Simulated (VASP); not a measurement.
# SiP8 in VASP: relaxation of the atoms with PBEsol

Aim: the relaxation of the atoms of SiP8 with PBEsol.

Everything below comes from runs of VASP 6.6.1. Logs are shortened: lines on timing, memory, paths and dates and some standing lists are left out, and cuts for length are marked.

### Step 1. The cell of the first run

The cell holds a slab with vacuum, 9 atoms: a = 3.317 Å, b = 5.406 Å, c = 26.783 Å, α = 90.00°, β = 90.00°, γ = 107.87°.

### Step 2. Relaxation of the atoms, PBEsol

INCAR

```
SYSTEM = SiP8
ALGO = Normal
DIPOL = 0.5 0.5 0.479
EDIFF = 1E-7
EDIFFG = -0.03
ENCUT = 450
GGA = PS
GGA_COMPAT = .False.
IBRION = 2
IDIPOL = 3
ISIF = 2
ISMEAR = 0
KPAR = 4
LASPH = .True.
LCHARG = .False.
LDIPOL = .True.
LREAL = .False.
LWAVE = .False.
NELM = 120
NELMDL = -8
NELMIN = 4
NSW = 90
PREC = Accurate
SIGMA = 0.1
```

KPOINTS

```
k-points
0
Gamma
  9 6 1
  0 0 0
```

POSCAR

```
SiP8
1.0
    3.3174136595      0.0000000000      0.0000000000
   -1.6587068297      5.1453554183      0.0000000000
    0.0000000000      0.0000000000     26.7826170896
P Si
8 1
Selective dynamics
Direct
    0.8947174794      0.7894349588      0.3173700304  F F F
    0.3947174794      0.7894349588      0.3728857518  F F F
    0.6052825206      0.2105650412      0.3957263359  F F F
    0.1052825206      0.2105650412      0.4512420574  F F F
    0.8866622902      0.7727546435      0.4584545273  T T T
    0.3536702921      0.7066166989      0.5128366865  T T T
    0.5589677114      0.1168628582      0.5414357019  T T T
    0.0893743387      0.1778451265      0.5914706604  T T T
    0.0893743387      0.1778451265      0.6728667388  T T T
```

Potentials or basis: VASP PAW PBE potentials, release 64 (P, Si).

On the command line:

```
$ cat potpaw_PBE.64/P/POTCAR potpaw_PBE.64/Si/POTCAR > POTCAR
$ mpirun -np 4 vasp_std > vasp.out
```

OUTCAR:

```text
SYSTEM = SiP8
   EDIFF = 1E-7
   EDIFFG = -0.03
   ENCUT = 450
   GGA = PS
   IBRION = 2
   ISIF = 2
   ISMEAR = 0
   LASPH = .True.
   LREAL = .False.
   NELM = 120
   NELMDL = -8
   NELMIN = 4
   NSW = 90
   PREC = Accurate

 ion  position               nearest neighbor table
   1  0.895  0.789  0.317-   2 2.23   2 2.23
   2  0.395  0.789  0.373-   1 2.23   1 2.23   3 2.25   5 2.83   5 2.83
   3  0.605  0.211  0.396-   4 2.23   4 2.23   2 2.25
   4  0.105  0.211  0.451-   3 2.23   3 2.23   5 2.26
   5  0.887  0.773  0.458-   6 2.23   6 2.23   4 2.26   2 2.83   2 2.83
   6  0.354  0.707  0.513-   5 2.23   5 2.23   7 2.25
   7  0.559  0.117  0.541-   8 2.16   8 2.16   6 2.25
   8  0.089  0.178  0.591-   7 2.16   7 2.16   9 2.18
   9  0.089  0.178  0.673-   8 2.18

  LATTYP: Found a base centered orthorhombic cell.
 ALAT       =     3.3174136595
 B/A-ratio  =     3.1020282343
 C/A-ratio  =     8.0733426213

  Lattice vectors:

 A1 = (   1.6587068297,  -5.1453554183,   0.0000000000)
 A2 = (   1.6587068298,   5.1453554183,   0.0000000000)
 A3 = (   0.0000000000,   0.0000000000,  26.7826170896)

Analysis of symmetry for initial positions (statically):
=====================================================================
 Subroutine PRICEL returns:
 Original cell was already a primitive cell.

 Routine SETGRP: Setting up the symmetry group for a
 base centered orthorhombic supercell.

 Subroutine GETGRP returns: Found  1 space group operations
 (whereof  1 operations were pure point group operations)
 out of a pool of  8 trial point group operations.

The static configuration has the point symmetry C_1 .

Analysis of symmetry for dynamics (positions and initial velocities):
=====================================================================
 Subroutine PRICEL returns:
 Original cell was already a primitive cell.

 Routine SETGRP: Setting up the symmetry group for a
 base centered orthorhombic supercell.

 Subroutine GETGRP returns: Found  1 space group operations
 (whereof  1 operations were pure point group operations)
 out of a pool of  8 trial point group operations.

The dynamic configuration has the point symmetry C_1 .

Analysis of constrained symmetry for selective dynamics:
=====================================================================
 Subroutine PRICEL returns:
 Original cell was already a primitive cell.

 Routine SETGRP: Setting up the symmetry group for a
 base centered orthorhombic supercell.

 Subroutine GETGRP returns: Found  1 space group operations
 (whereof  1 operations were pure point group operations)
 out of a pool of  8 trial point group operations.

The constrained configuration has the point symmetry C_1 .

 Subroutine INISYM returns: Found  1 space group operations
 (whereof  1 operations are pure point group operations),
 and found     1 'primitive' translations

----------------------------------------------------------------------------------------

                                     Primitive cell

  volume of cell :     457.1598

  direct lattice vectors                    reciprocal lattice vectors
     3.317413660  0.000000000  0.000000000     0.301439646  0.097175017  0.000000000
    -1.658706830  5.145355418  0.000000000     0.000000000  0.194350034  0.000000000
     0.000000000  0.000000000 26.782617090     0.000000000  0.000000000  0.037337651

  length of vectors
     3.317413660  5.406106799 26.782617090     0.316715715  0.194350034  0.037337651

  position of ions in fractional coordinates (direct lattice)
     0.894717479  0.789434959  0.317370030
     0.394717479  0.789434959  0.372885752
     0.605282521  0.210565041  0.395726336
     0.105282521  0.210565041  0.451242057
     0.886662290  0.772754644  0.458454527
     0.353670292  0.706616699  0.512836687
     0.558967711  0.116862858  0.541435702
     0.089374339  0.177845127  0.591470660
     0.089374339  0.177845127  0.672866739

  ion indices of the primitive-cell ions
[... 56 lines left out ...]

 Found     28 irreducible k-points:

 Following reciprocal coordinates:
            Coordinates               Weight
  0.000000  0.000000  0.000000      1.000000
  0.111111  0.000000  0.000000      2.000000
  0.222222  0.000000  0.000000      2.000000
  0.333333 -0.000000  0.000000      2.000000
  0.444444  0.000000  0.000000      2.000000
  0.000000  0.166667  0.000000      2.000000
[... 16 lines left out ...]
 -0.111111  0.333333  0.000000      2.000000
  0.000000  0.500000  0.000000      1.000000
 [... further k-points ...]
   k-points           NKPTS =     28   k-points in BZ     NKDIM =     28   number of bands    NBANDS=     27
   number of dos      NEDOS =    301   number of ions     NIONS =      9
   total plane-waves  NPLWV = 184320
   dimension x,y,z NGX =    24 NGY =   40 NGZ =  192
   dimension x,y,z NGXF=    48 NGYF=   80 NGZF=  384
   ions per type =               8   1
   NGX,Y,Z   is equivalent  to a cutoff of  12.03, 12.30, 11.92 a.u.
   NGXF,Y,Z  is equivalent  to a cutoff of  24.05, 24.60, 23.84 a.u.
 SYSTEM =  SiP8
   PREC   = accura    normal or accurate (medium, high low for compatibility)
   ISTART =      0    job   : 0-new  1-cont  2-samecut
   ICHARG =      2    charge: 1-file 2-atom 10-const
   ISPIN  =      1    spin polarized calculation?
   LNONCOLLINEAR =      F non collinear calculations
   LSORBIT =      F    spin-orbit coupling
   LASPH  =      T    aspherical Exc in radial PAW
   ENCUT  =  450.0 eV  33.07 Ry    5.75 a.u.   5.74  9.35 46.33*2*pi/ulx,y,z
   NELM   =    120;   NELMIN=  4; NELMDL= -8     # of ELM steps
   EDIFF  = 0.1E-06   stopping-criterion for ELM
   LREAL  =      F    real-space projection
   EDIFFG = -.3E-01   stopping-criterion for IOM
   NSW    =     90    number of steps for IOM
   IBRION =      2    ionic relax: 0-MD 1-quasi-New 2-CG
   NFREE  =      1    steps in history (QN), initial steepest desc. (CG)
   ISIF   =      2    stress and relaxation
   ISYM   =      2    0-nonsym 1-usesym 2-fastsym
   POTIM  = 0.5000    time-step for ionic-motion
   TEBEG  =    0.0;   TEEND  =   0.0 temperature during run
   PSTRESS=    0.0 pullay stress
   NELECT =      44.0000    total number of electrons
   NUPDOWN=      -1.0000    fix difference up-down
   EMIN   =  10.00;   EMAX   =-10.00  energy-range for DOS
   EFERMI =   0.00;   METHOD = LEGACY
   ISMEAR =     0;   SIGMA  =   0.10  broadening in eV -4-tet -1-fermi 0-gaus
   EFERMI_NEDOS =   21; number of points for ismear=-14 and -15
   IALGO  =     38    algorithm
   IMIX   =      4    mixing-type and parameters
     AMIX     =   0.40;   BMIX     =  1.00
     AMIX_MAG =   1.60;   BMIX_MAG =  1.00
  volume/ion in A,a.u.               =      50.80       342.79
  Fermi-wavevector in a.u.,A,eV,Ry     =   0.750245  1.417757  7.658276  0.562867
  Thomas-Fermi vector in A             =   1.846951
   LORBIT       =      0    0 simple, 1 ext, 2 COOP (PROOUT), +10 PAW based schemes
   GGA     = PS    functional components
   LHFCALC =     F    Hartree Fock is set to
   AEXX    =    0.0000 exact exchange contribution
   IVDW    =     0    specifies the selected vdW correction
   LEPSILON=     F    determine dielectric tensor
   LRPA    =     F    only Hartree local field effects (RPA)
 conjugate gradient relaxation of ions
 non-spin polarized calculation
 Gauss-broadening in eV      SIGMA  =   0.10
  energy-cutoff  :      450.00
  volume of cell :      457.16
 maximum number of plane-waves:      9953
   NGX = 11   NGY = 19   NGZ = 93

 dipolmoment           0.000000      0.000000      0.104426 electrons x Angstroem

--------------------------------------- Ionic step        1  -------------------------------------------

 number of electron      44.0000006 magnetization

 Free energy of the ion-electron system (eV)
  ---------------------------------------------------
  ext. energy  EPLUGINS =         0.00000000
  ---------------------------------------------------
  free energy    TOTEN  =       -48.46364078 eV

  energy without entropy =      -48.44766513  energy(sigma->0) =      -48.45565296

------------------------ aborting loop because EDIFF is reached ----------------------------------------

  FORCE on cell =-STRESS in cart. coord.  units (eV):
  Direction    XX          YY          ZZ          XY          YZ          ZX
  --------------------------------------------------------------------------------------
  -------------------------------------------------------------------------------------
  Total       -3.9710689      0.5030774     -0.7852282      0.0024202     -1.0339943     -0.0002269
  in kB      -13.9171398      1.7631017     -2.7519367      0.0084819     -3.6237706     -0.0007952
  external PRESSURE =      -4.9686582 kB  Pullay stress =       0.0000000 kB
[... 110 lines left out ...]
  FREE ENERGIE OF THE ION-ELECTRON SYSTEM (eV)
  ---------------------------------------------------
  free  energy   TOTEN  =       -48.5273631143 eV

  energy  without entropy=      -48.5127839786  energy(sigma->0) =      -48.52007355

[... ionic steps 4 to 21 ...]

--------------------------------------- Ionic step       22  -------------------------------------------

 number of electron      44.0000003 magnetization

------------------------ aborting loop because EDIFF is reached ----------------------------------------
[... 81 lines left out ...]
--------------------------------------- Ionic step       24  -------------------------------------------

 number of electron      44.0000000 magnetization

 dipolmoment           0.000000      0.000000     -0.088679 electrons x Angstroem

 Free energy of the ion-electron system (eV)
  ---------------------------------------------------
  ext. energy  EPLUGINS =         0.00000000
  ---------------------------------------------------
  free energy    TOTEN  =       -48.71101783 eV

  energy without entropy =      -48.69618431  energy(sigma->0) =      -48.70360107

 E-fermi :  -0.6498     XC(G=0):  -4.4148

 val. band max:       -0.6597997524   @ k =   0.2222   0.1667   0.0000
 cond. band min:      -0.6402839211   @ k =  -0.2222   0.3333   0.0000
 fundamental gap:      0.0195158313
 Fermi energy:        -0.6498313875

 k-point     1 :       0.0000    0.0000    0.0000
  band No.  band energies     occupation
      1     -16.2421      2.00000
      2     -15.1879      2.00000
      3     -13.9949      2.00000
      4     -13.1502      2.00000
      5     -10.5495      2.00000
      6      -9.3377      2.00000
[... 709 lines left out ...]
     26       1.1114      0.00000
     27       1.2795      0.00000

 [... further k-points ...]

------------------------ aborting loop because EDIFF is reached ----------------------------------------

 vacuum level on the upper side and lower side of the slab       (xc-potential included)        -0.526         0.399

  FORCE on cell =-STRESS in cart. coord.  units (eV):
  Direction    XX          YY          ZZ          XY          YZ          ZX
  --------------------------------------------------------------------------------------
  -------------------------------------------------------------------------------------
  Total       -4.8952254     -0.3429836     -1.9778898      0.0010602     -0.4087541      0.0070386
  in kB      -17.1559693     -1.2020317     -6.9317780      0.0037157     -1.4325332      0.0246678
  external PRESSURE =      -8.4299263 kB  Pullay stress =       0.0000000 kB
[... 24 lines left out ...]
  FREE ENERGIE OF THE ION-ELECTRON SYSTEM (eV)
  ---------------------------------------------------
  free  energy   TOTEN  =       -48.7110178271 eV

  energy  without entropy=      -48.6961843059  energy(sigma->0) =      -48.70360107

 reached required accuracy - stopping structural energy minimisation

 vacuum level on the upper side and lower side of the slab         3.597         4.543
```

Run time: 29 min. Hardware: 4 MPI ranks of Intel Xeon Platinum 8259CL at 2.50GHz (Skylake/Cascade Lake), shared host; peak memory 0.62 GiB.

What came out:

```yaml
Free_energy: -48.7110 eV
Energy_gained_by_relaxing: 27.5 meV/atom
Ionic_steps: 24
Band_gap_on_the_k_mesh: zero (bands 22 and 23 overlap by 0.75 eV)
```

The path:
| step | energy change (eV) | largest force on free atoms (eV/Å) | pressure (GPa) |
| --- | --- | --- | --- |
| 1 | 0.0000 | 1.0454 | -0.50 |
| 2 | -0.0632 | 0.6960 | -0.60 |
| 3 | -0.0637 | 0.7800 | -0.60 |
| 4 | -0.1027 | 0.5104 | -0.74 |
| 5 | -0.1164 | 0.6294 | -0.88 |
| 6 | -0.1546 | 0.4542 | -0.79 |
| 7 | -0.1916 | 0.4979 | -0.61 |
| 8 | -0.2104 | 0.2512 | -0.58 |
| 9 | -0.2110 | 0.2186 | -0.59 |
| 10 | -0.2157 | 0.1716 | -0.60 |
| 11 | -0.2157 | 0.1862 | -0.60 |
| 12 | -0.2193 | 0.1319 | -0.57 |
| 13 | -0.2202 | 0.1233 | -0.55 |
| 14 | -0.2240 | 0.1050 | -0.55 |
| 15 | -0.2275 | 0.2439 | -0.55 |
| 16 | -0.2298 | 0.2192 | -0.58 |
| 17 | -0.2334 | 0.1773 | -0.67 |
| 18 | -0.2362 | 0.1180 | -0.70 |
| 19 | -0.2373 | 0.1647 | -0.73 |
| 20 | -0.2395 | 0.1578 | -0.75 |
| 21 | -0.2422 | 0.1982 | -0.79 |
| 22 | -0.2444 | 0.1458 | -0.80 |
| 23 | -0.2473 | 0.0460 | -0.84 |
| 24 | -0.2474 | 0.0283 | -0.84 |

Final structure:
```
CELL_PARAMETERS angstrom
3.31741 0.00000 0.00000
-1.65871 5.14536 0.00000
0.00000 0.00000 26.78262
ATOMIC_POSITIONS crystal
P 0.89472 0.78943 0.31737
P 0.39472 0.78943 0.37289
P 0.60528 0.21057 0.39573
P 0.10528 0.21057 0.45124
P 0.88981 0.77982 0.46422
P 0.36495 0.73012 0.51953
P 0.57096 0.14271 0.54841
P 0.04444 0.08968 0.60159
Si 0.10199 0.20421 0.67910
```

Caveat: the PAW data sets were made with another functional, which shifts forces and pressure a little.
